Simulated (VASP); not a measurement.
# YB6 with LDA: from relaxation to properties, part 3 of 6

Wanted: the relaxed cell of YB6 and its properties. The start is a cell from a database of measured crystal structures.

VASP 6.6.1; LDA; plane waves and PAW (Y_sv, B).

Still holding for the runs below: This run has no spin polarisation. Its electron count is odd, so without a moment it is a metal by construction.

So far. Step 3 (Second relaxation): It ends with a largest force of 0.001 eV/Å and a pressure of 0.00 GPa. The volume moved by under 0.01 %: the run met its threshold at the first step. Step 4 (Density, ELF and potential (LDA)): In this run the pressure is 0.01 GPa, small enough to go on.

The database entry behind the starting cell differs from later determinations by our own check (about 0.3 % long, ideal inner coordinate), so it need not match the best structure at ambient conditions.

## 5. Band structure (LDA)

The mesh alone shows little of the dispersion and can miss band extrema, so KPOINTS_OPT adds a path through the symmetry points after the self-consistent cycle.

The input, INCAR:

```
SYSTEM = YB6
PREC = Accurate
ENCUT = 420
EDIFF = 1E-06
NELM = 100
ISMEAR = 0
SIGMA = 0.05
LREAL = .FALSE.
ALGO = Normal
GGA = CA
NBANDS = 32
LASPH = .TRUE.
LORBIT = 11
LWAVE = .FALSE.
LCHARG = .FALSE.
KPAR = 4
```

The input, POSCAR:

```
YB6
1.0
    4.0430313235      0.0000000000      0.0000000000
    0.0000000000      4.0430313235      0.0000000000
    0.0000000000      0.0000000000      4.0430313235
Y B
1 6
Direct
    0.0000000000      0.0000000000      0.0000000000
    0.1990281892      0.5000000000      0.5000000000
    0.5000000000      0.1990281892      0.5000000000
    0.8009718108      0.5000000000      0.5000000000
    0.5000000000      0.8009718108      0.5000000000
    0.5000000000      0.5000000000      0.1990281892
    0.5000000000      0.5000000000      0.8009718108
```

The input, KPOINTS:

```
Automatic mesh
0
Gamma
6 6 6
0 0 0
```

The input, KPOINTS_OPT:

```
Line mode
12
Line-mode
Reciprocal
  0.00000000   0.00000000   0.00000000 GAMMA
  0.00000000   0.50000000   0.00000000 X

  0.00000000   0.50000000   0.00000000 X
  0.50000000   0.50000000   0.00000000 M

  0.50000000   0.50000000   0.00000000 M
  0.00000000   0.00000000   0.00000000 GAMMA

  0.00000000   0.00000000   0.00000000 GAMMA
  0.50000000   0.50000000   0.50000000 R

  0.50000000   0.50000000   0.50000000 R
  0.00000000   0.50000000   0.00000000 X

  0.50000000   0.50000000   0.00000000 M
  0.50000000   0.50000000   0.50000000 R
```

The projector-augmented-wave data sets are Y_sv and B (LDA family, release 64).

The run is started by

```bash
$ mpirun -np 4 vasp_std
```

Output:

```text
[... set-up lines as in an earlier step ...]
 entering main loop
       N       E                     dE             d eps       ncg     rms          rms(c)
DAV:   1     0.561641218779E+02    0.56164E+02   -0.11438E+04  1280   0.717E+02
DAV:   2    -0.601815064586E+02   -0.11635E+03   -0.11070E+03  1592   0.190E+02
DAV:   3    -0.643514236568E+02   -0.41699E+01   -0.41335E+01  1816   0.281E+01
DAV:   4    -0.644094522002E+02   -0.58029E-01   -0.57952E-01  1552   0.289E+00
DAV:   5    -0.644104793278E+02   -0.10271E-02   -0.10271E-02  1656   0.359E-01    0.156E+01
DAV:   6    -0.556424873770E+02    0.87680E+01   -0.51744E+00  1512   0.151E+01    0.141E+01
DAV:   7    -0.546404653419E+02    0.10020E+01   -0.28671E+00  1688   0.777E+00    0.123E+01
DAV:   8    -0.551261191712E+02   -0.48565E+00   -0.16139E+00  1416   0.625E+00    0.564E+00
DAV:   9    -0.546112048881E+02    0.51491E+00   -0.72894E-01  1432   0.453E+00    0.463E-01
DAV:  10    -0.546144318049E+02   -0.32269E-02   -0.69070E-02  1568   0.107E+00    0.143E+00
DAV:  11    -0.546132948704E+02    0.11369E-02   -0.92445E-04  1520   0.148E-01    0.871E-01
DAV:  12    -0.546121467493E+02    0.11481E-02   -0.21223E-03  1472   0.232E-01    0.154E-01
DAV:  13    -0.546121452658E+02    0.14836E-05   -0.24910E-04  1624   0.668E-02    0.462E-02
DAV:  14    -0.546121444945E+02    0.77122E-06   -0.28764E-06  1648   0.888E-03
   1 F= -.54612144E+02 E0= -.54611515E+02  d E =-.125870E-02
 Start KPOINTS_OPT (optional k-point list driver)
k-point batch [1-20\72]
       N       E                     dE             ncg
DAV:   1    -0.134444017358E+04   -0.10374E+05     1280
DAV:   2    -0.349944894413E+04   -0.21550E+04     1584
DAV:   3    -0.357852973216E+04   -0.79081E+02     1768
DAV:   4    -0.357978432407E+04   -0.12546E+01     1584
DAV:   5    -0.357980039516E+04   -0.16071E-01     1608
DAV:   6    -0.357980059443E+04   -0.19927E-03     1584
DAV:   7    -0.357980059726E+04   -0.28265E-05     1552
DAV:   8    -0.357980059731E+04   -0.49233E-07     1104
[...]
k-point batch [61-72\72]
       N       E                     dE             ncg
DAV:   1     0.493499442444E+04   -0.11674E+05      768
DAV:   2     0.355537548716E+04   -0.13796E+04      992
DAV:   3     0.350118679383E+04   -0.54189E+02     1072
DAV:   4     0.350030191186E+04   -0.88488E+00      848
DAV:   5     0.350029152403E+04   -0.10388E-01      952
DAV:   6     0.350029137889E+04   -0.14514E-03      920
DAV:   7     0.350029137666E+04   -0.22284E-05      936
DAV:   8     0.350029137662E+04   -0.40943E-07      584
```

Wall time 14 s (4 MPI ranks of Intel Xeon 6975P-C (Granite Rapids), shared host); peak memory 0.66 GiB; 50 s of CPU time.

Parts of OUTCAR (step 5):

```text
   k-points           NKPTS =     20   k-points in BZ     NKDIM =     20   number of bands    NBANDS=     32

   NELECT =      29.0000    total number of electrons

 E-fermi :   6.8346

 k-point     1 :       0.0000    0.0000    0.0000
  band No.  band energies     occupation
    ...
     10      -0.2444      2.00000
     11      -0.2444      2.00000
     12       4.7619      2.00000
     13       4.7619      2.00000
     14       4.7619      2.00000
     15       7.8495      0.00000
     16       7.8495      0.00000
     17       7.9264      0.00000
     18       7.9264      0.00000
     19       7.9264      0.00000
    ...

  Total        0.0037190      0.0037190      0.0037190      0.0000000      0.0000000     -0.0000000
  in kB        0.0901602      0.0901602      0.0901602      0.0000000      0.0000000     -0.0000000
  external PRESSURE =       0.0901602 kB  Pullay stress =       0.0000000 kB

 POSITION                                       TOTAL-FORCE (eV/Angst)
 -----------------------------------------------------------------------------------
      0.00000      0.00000      0.00000         0.000000     -0.000000      0.000000
      0.80468      2.02152      2.02152        -0.000311      0.000000      0.000000
      2.02152      0.80468      2.02152         0.000000     -0.000311      0.000000
      3.23835      2.02152      2.02152         0.000311     -0.000000     -0.000000
      2.02152      3.23835      2.02152         0.000000      0.000311      0.000000
      2.02152      2.02152      0.80468        -0.000000     -0.000000     -0.000311
      2.02152      2.02152      3.23835         0.000000      0.000000      0.000311
 -----------------------------------------------------------------------------------
    total drift:                                0.000000     -0.000000     -0.000000

  FREE ENERGIE OF THE ION-ELECTRON SYSTEM (eV)
  ---------------------------------------------------
  free  energy   TOTEN  =       -54.6121444945 eV

  energy  without entropy=      -54.6108857964  energy(sigma->0) =      -54.61151515

[... 8 parts as in an earlier step ...]

[... 8 further parts left out ...]
```

Numbers from this step:

- bands: 32
- pressure: 0.009016 GPa

Electronic bands along the path, in eV, zero at the Fermi level; # counts the bands kept:

```csv
point,#6,#7,#8,#9,#10,#11,#12,#13
Γ,-7.08,-2.07,-2.07,-2.07,1.01,1.01,1.09,1.09
0.45 of the way,-5.23,-3.11,-3.11,-1.83,-1.37,1.48,1.84,1.84
X,-4.00,-4.00,-3.45,-2.74,-1.39,1.21,1.21,1.49
0.45 of the way,-4.85,-4.36,-3.28,-3.08,-1.18,1.30,2.42,2.51
M,-4.76,-4.76,-3.07,-3.07,1.59,1.59,1.88,2.34
0.45 of the way,-4.77,-4.36,-3.98,-2.88,-0.04,0.11,2.04,2.16
Γ,-7.08,-2.07,-2.07,-2.07,1.01,1.01,1.09,1.09
0.45 of the way,-4.74,-4.51,-4.51,-3.56,0.96,0.96,2.24,2.33
R,-6.02,-2.62,-2.62,-2.62,2.69,2.89,2.89,3.25
0.45 of the way,-5.47,-3.90,-3.89,-2.88,0.93,2.16,2.35,2.59
X,-4.00,-4.00,-3.45,-2.74,-1.39,1.21,1.21,1.49
jump to M,-4.76,-4.76,-3.07,-3.07,1.59,1.59,1.88,2.34
0.45 of the way,-5.42,-4.58,-2.77,-2.77,2.24,2.49,2.49,2.54
R,-6.02,-2.62,-2.62,-2.62,2.69,2.89,2.89,3.25
```

Of the projections kept (Y, B), the largest for each band there; the rest of the weight can lie on other orbitals:

| point | #6 | #7 | #8 | #9 | #10 | #11 | #12 | #13 |
| --- | --- | --- | --- | --- | --- | --- | --- | --- |
| Γ | B 0.90 | B 0.78 | B 0.78 | B 0.78 | Y 0.77 | Y 0.77 | B 0.91 | B 0.91 |
| X | B 0.89 | B 0.89 | B 0.96 | Y 0.67 | B 0.97 | Y 0.62 | Y 0.62 | Y 1.00 |
| M | B 0.77 | B 0.77 | B 0.99 | B 0.99 | B 0.66 | B 0.66 | Y 0.92 | Y 0.92 |
| Γ | B 0.90 | B 0.78 | B 0.78 | B 0.78 | Y 0.77 | Y 0.77 | B 0.91 | B 0.91 |
| R | B 0.79 | B 0.99 | B 0.99 | B 0.99 | Y 1.00 | Y 1.00 | Y 1.00 | Y 0.87 |
| X | B 0.89 | B 0.89 | B 0.96 | Y 0.67 | B 0.97 | Y 0.62 | Y 0.62 | Y 1.00 |

There is no gap at this level.

Of the bands kept, 1 crosses the Fermi level on this path.

## 6. Density of states (LDA)

A density of states needs more k-points than a total energy; ISMEAR = -5 takes tetrahedra, and LORBIT projects the states on the PAW spheres. The mesh is finer than in the run before.

Edit INCAR of step 5 so:

```diff
@@ -5,3 +5,3 @@
 NELM = 100
-ISMEAR = 0
+ISMEAR = -5
 SIGMA = 0.05
@@ -16 +16,2 @@
 KPAR = 4
+NEDOS = 2001
```

POSCAR is that of step 5.

The input, KPOINTS:

```
Automatic mesh
0
Gamma
8 8 8
0 0 0
```

The run is started by

```bash
$ mpirun -np 4 vasp_std
```

Output:

```text
[... set-up lines as in an earlier step ...]
 entering main loop
       N       E                     dE             d eps       ncg     rms          rms(c)
DAV:   1     0.591277476359E+02    0.59128E+02   -0.11453E+04  2240   0.719E+02
DAV:   2    -0.600252888712E+02   -0.11915E+03   -0.11353E+03  2752   0.190E+02
DAV:   3    -0.643427172989E+02   -0.43174E+01   -0.42778E+01  3184   0.288E+01
DAV:   4    -0.644112100649E+02   -0.68493E-01   -0.68417E-01  2696   0.321E+00
DAV:   5    -0.644124303520E+02   -0.12203E-02   -0.12194E-02  2896   0.403E-01    0.156E+01
DAV:   6    -0.556575658230E+02    0.87549E+01   -0.52587E+00  2672   0.152E+01    0.139E+01
DAV:   7    -0.546579715817E+02    0.99959E+00   -0.29144E+00  2976   0.782E+00    0.123E+01
DAV:   8    -0.551240570760E+02   -0.46609E+00   -0.15799E+00  2472   0.623E+00    0.532E+00
DAV:   9    -0.546277968345E+02    0.49626E+00   -0.68737E-01  2448   0.446E+00    0.476E-01
DAV:  10    -0.546303994563E+02   -0.26026E-02   -0.64751E-02  2752   0.105E+00    0.143E+00
DAV:  11    -0.546291808428E+02    0.12186E-02   -0.96540E-04  2656   0.153E-01    0.841E-01
DAV:  12    -0.546280626785E+02    0.11182E-02   -0.20468E-03  2576   0.228E-01    0.138E-01
DAV:  13    -0.546280657364E+02   -0.30579E-05   -0.23950E-04  2808   0.659E-02    0.402E-02
DAV:  14    -0.546280633051E+02    0.24313E-05   -0.28133E-06  2848   0.868E-03    0.193E-02
DAV:  15    -0.546280649506E+02   -0.16456E-05   -0.14556E-06  2440   0.536E-03    0.133E-02
DAV:  16    -0.546280637681E+02    0.11825E-05   -0.40131E-07  1776   0.325E-03    0.561E-03
DAV:  17    -0.546280641613E+02   -0.39326E-06   -0.11727E-07  1456   0.156E-03
   1 F= -.54628064E+02 E0= -.54628064E+02  d E =0.000000E+00
 -----------------------------------------------------------------------------
|                                                                             |
|           W    W    AA    RRRRR   N    N  II  N    N   GGGG   !!!           |
|           W    W   A  A   R    R  NN   N  II  NN   N  G    G  !!!           |
|           W    W  A    A  R    R  N N  N  II  N N  N  G       !!!           |
|           W WW W  AAAAAA  RRRRR   N  N N  II  N  N N  G  GGG   !            |
|           WW  WW  A    A  R   R   N   NN  II  N   NN  G    G                |
|           W    W  A    A  R    R  N    N  II  N    N   GGGG   !!!           |
|                                                                             |
|     Tetrahedron method does not include variations of the Fermi             |
|     occupations, so forces and stress will be inaccurate. We suggest        |
|     using a different smearing scheme ISMEAR = 1 or 2 for metals in         |
|     relaxations.                                                            |
|                                                                             |
 -----------------------------------------------------------------------------
```

It took 13 s on 4 MPI ranks; peak memory 0.68 GiB.

From OUTCAR (step 6):

```text
   k-points           NKPTS =     35   k-points in BZ     NKDIM =     35   number of bands    NBANDS=     32

   NELECT =      29.0000    total number of electrons

 E-fermi :   6.8116

 k-point     1 :       0.0000    0.0000    0.0000
  band No.  band energies     occupation
    ...
     10      -0.2435      2.00000
     11      -0.2435      2.00000
     12       4.7615      2.00000
     13       4.7615      2.00000
     14       4.7615      2.00000
     15       7.8489     -0.69832
     16       7.8489      0.00000
     17       7.9267      0.00000
     18       7.9267      0.00000
     19       7.9267      0.00000
    ...

  Total       -0.0019279     -0.0019279     -0.0019279     -0.0000000     -0.0000000      0.0000000
  in kB       -0.0467383     -0.0467383     -0.0467383     -0.0000000     -0.0000000      0.0000000
  external PRESSURE =      -0.0467383 kB  Pullay stress =       0.0000000 kB

 POSITION                                       TOTAL-FORCE (eV/Angst)
 -----------------------------------------------------------------------------------
      0.00000      0.00000      0.00000        -0.000000      0.000000     -0.000000
      0.80468      2.02152      2.02152        -0.012151      0.000000     -0.000000
      2.02152      0.80468      2.02152        -0.000000     -0.012151     -0.000000
      3.23835      2.02152      2.02152         0.012151     -0.000000     -0.000000
      2.02152      3.23835      2.02152        -0.000000      0.012151     -0.000000
      2.02152      2.02152      0.80468        -0.000000     -0.000000     -0.012151
      2.02152      2.02152      3.23835        -0.000000      0.000000      0.012151
 -----------------------------------------------------------------------------------
    total drift:                                0.000000     -0.000000     -0.000000

  FREE ENERGIE OF THE ION-ELECTRON SYSTEM (eV)
  ---------------------------------------------------
  free  energy   TOTEN  =       -54.6280641613 eV

  energy  without entropy=      -54.6280641613  energy(sigma->0) =      -54.62806416

[... 6 parts as in an earlier step ...]

[... 10 further parts left out ...]
```

With tetrahedra the forces and stress of a metal are not exact derivatives of the energy.

Numbers from this step:

* SCF cycles: 17
* irreducible k-points: 35
* free energy (TOTEN): -54.6281 eV
* Fermi energy: 6.812 eV
* pressure: -0.004674 GPa
* DOS at the Fermi level: 0.8290 states/eV/cell

The density of states has structure finer than the step of the table below, so its rows give means over 1 eV, whole bins alone (the curve runs from -12.0 to 2.83 eV). Peaks (eV: height): total -5.6: 3.81, -4.7: 4.57, -3.2: 3.87, 2.4: 5.86; B p -10.3: 0.699, -5.6: 1.76, -4.7: 2.24, -3.2: 2.66; Y d 2.4: 3.66; B s -10.3: 1.36, -9.6: 0.878, -5.7: 0.346, -4.4: 0.292; Y p -10.4: 0.0948, -9.6: 0.0736, -5.6: 0.153, -4.7: 0.101.

States under -12.0 eV and over 2.8 eV are left out. Table of density of states by energy, zero at the Fermi level; means over each step; values in states/eV/cell:

```
energy (eV)  total    B p      Y d      B s      Y p      Y s
        -11  0.787  0.156  0.00597    0.300   0.0141   0.0204
        -10   2.48  0.530   0.0403    0.986   0.0667   0.0227
         -9   1.58  0.460   0.0345    0.547   0.0403  0.00266
         -8   1.27  0.475   0.0385    0.353   0.0189  0.00117
         -7   1.11  0.517   0.0396    0.179   0.0190  0.00855
         -6   2.53   1.15    0.102    0.273   0.0709   0.0320
         -5   2.44   1.19    0.145    0.160   0.0671  0.00959
         -4   2.71   1.53    0.130    0.165   0.0380  0.00464
         -3   2.60   1.72   0.0729   0.0880   0.0172  0.00533
         -2  0.589  0.285   0.0630   0.0104  0.00576  0.00146
         -1  0.484  0.121    0.144  0.00784  0.00107  0.00230
          0  0.794  0.183    0.267   0.0173  0.00506  0.00624
          1   1.66  0.334    0.622   0.0746   0.0353  0.00744
          2   3.84  0.458     2.18    0.162   0.0446   0.0477
```

The finer mesh and the other smearing move the Fermi level by -0.02 eV from the 6×6×6 run, a small shift, which tests the Fermi level alone. Of the states within 0.3 eV of the Fermi level, the largest shares in the PAW spheres are Y d 33 % and B p 23 %. The rest lies in smaller channels or between the spheres.

(Continued in part 4 of 6.)

[Lines on the potential files, build, host, timing and source positions are cut from VASP's logs without a mark.]

[Logs are printed without paths, hosts, clocks, repeated set-up lines and the standing remarks that a program may print on its own settings, such as how far it seeks lower states.]

[Hosts, paths, dates, database ids (printed as entryN), source tags and the programs' standing remarks are cut or masked in the printed files.]

[A measured line is paired with the nearest computed mode of its activity, which favours agreement.]

[In band tables of VASP the shares of atoms and orbitals are scaled to a sum of 1 inside the atoms' spheres.]
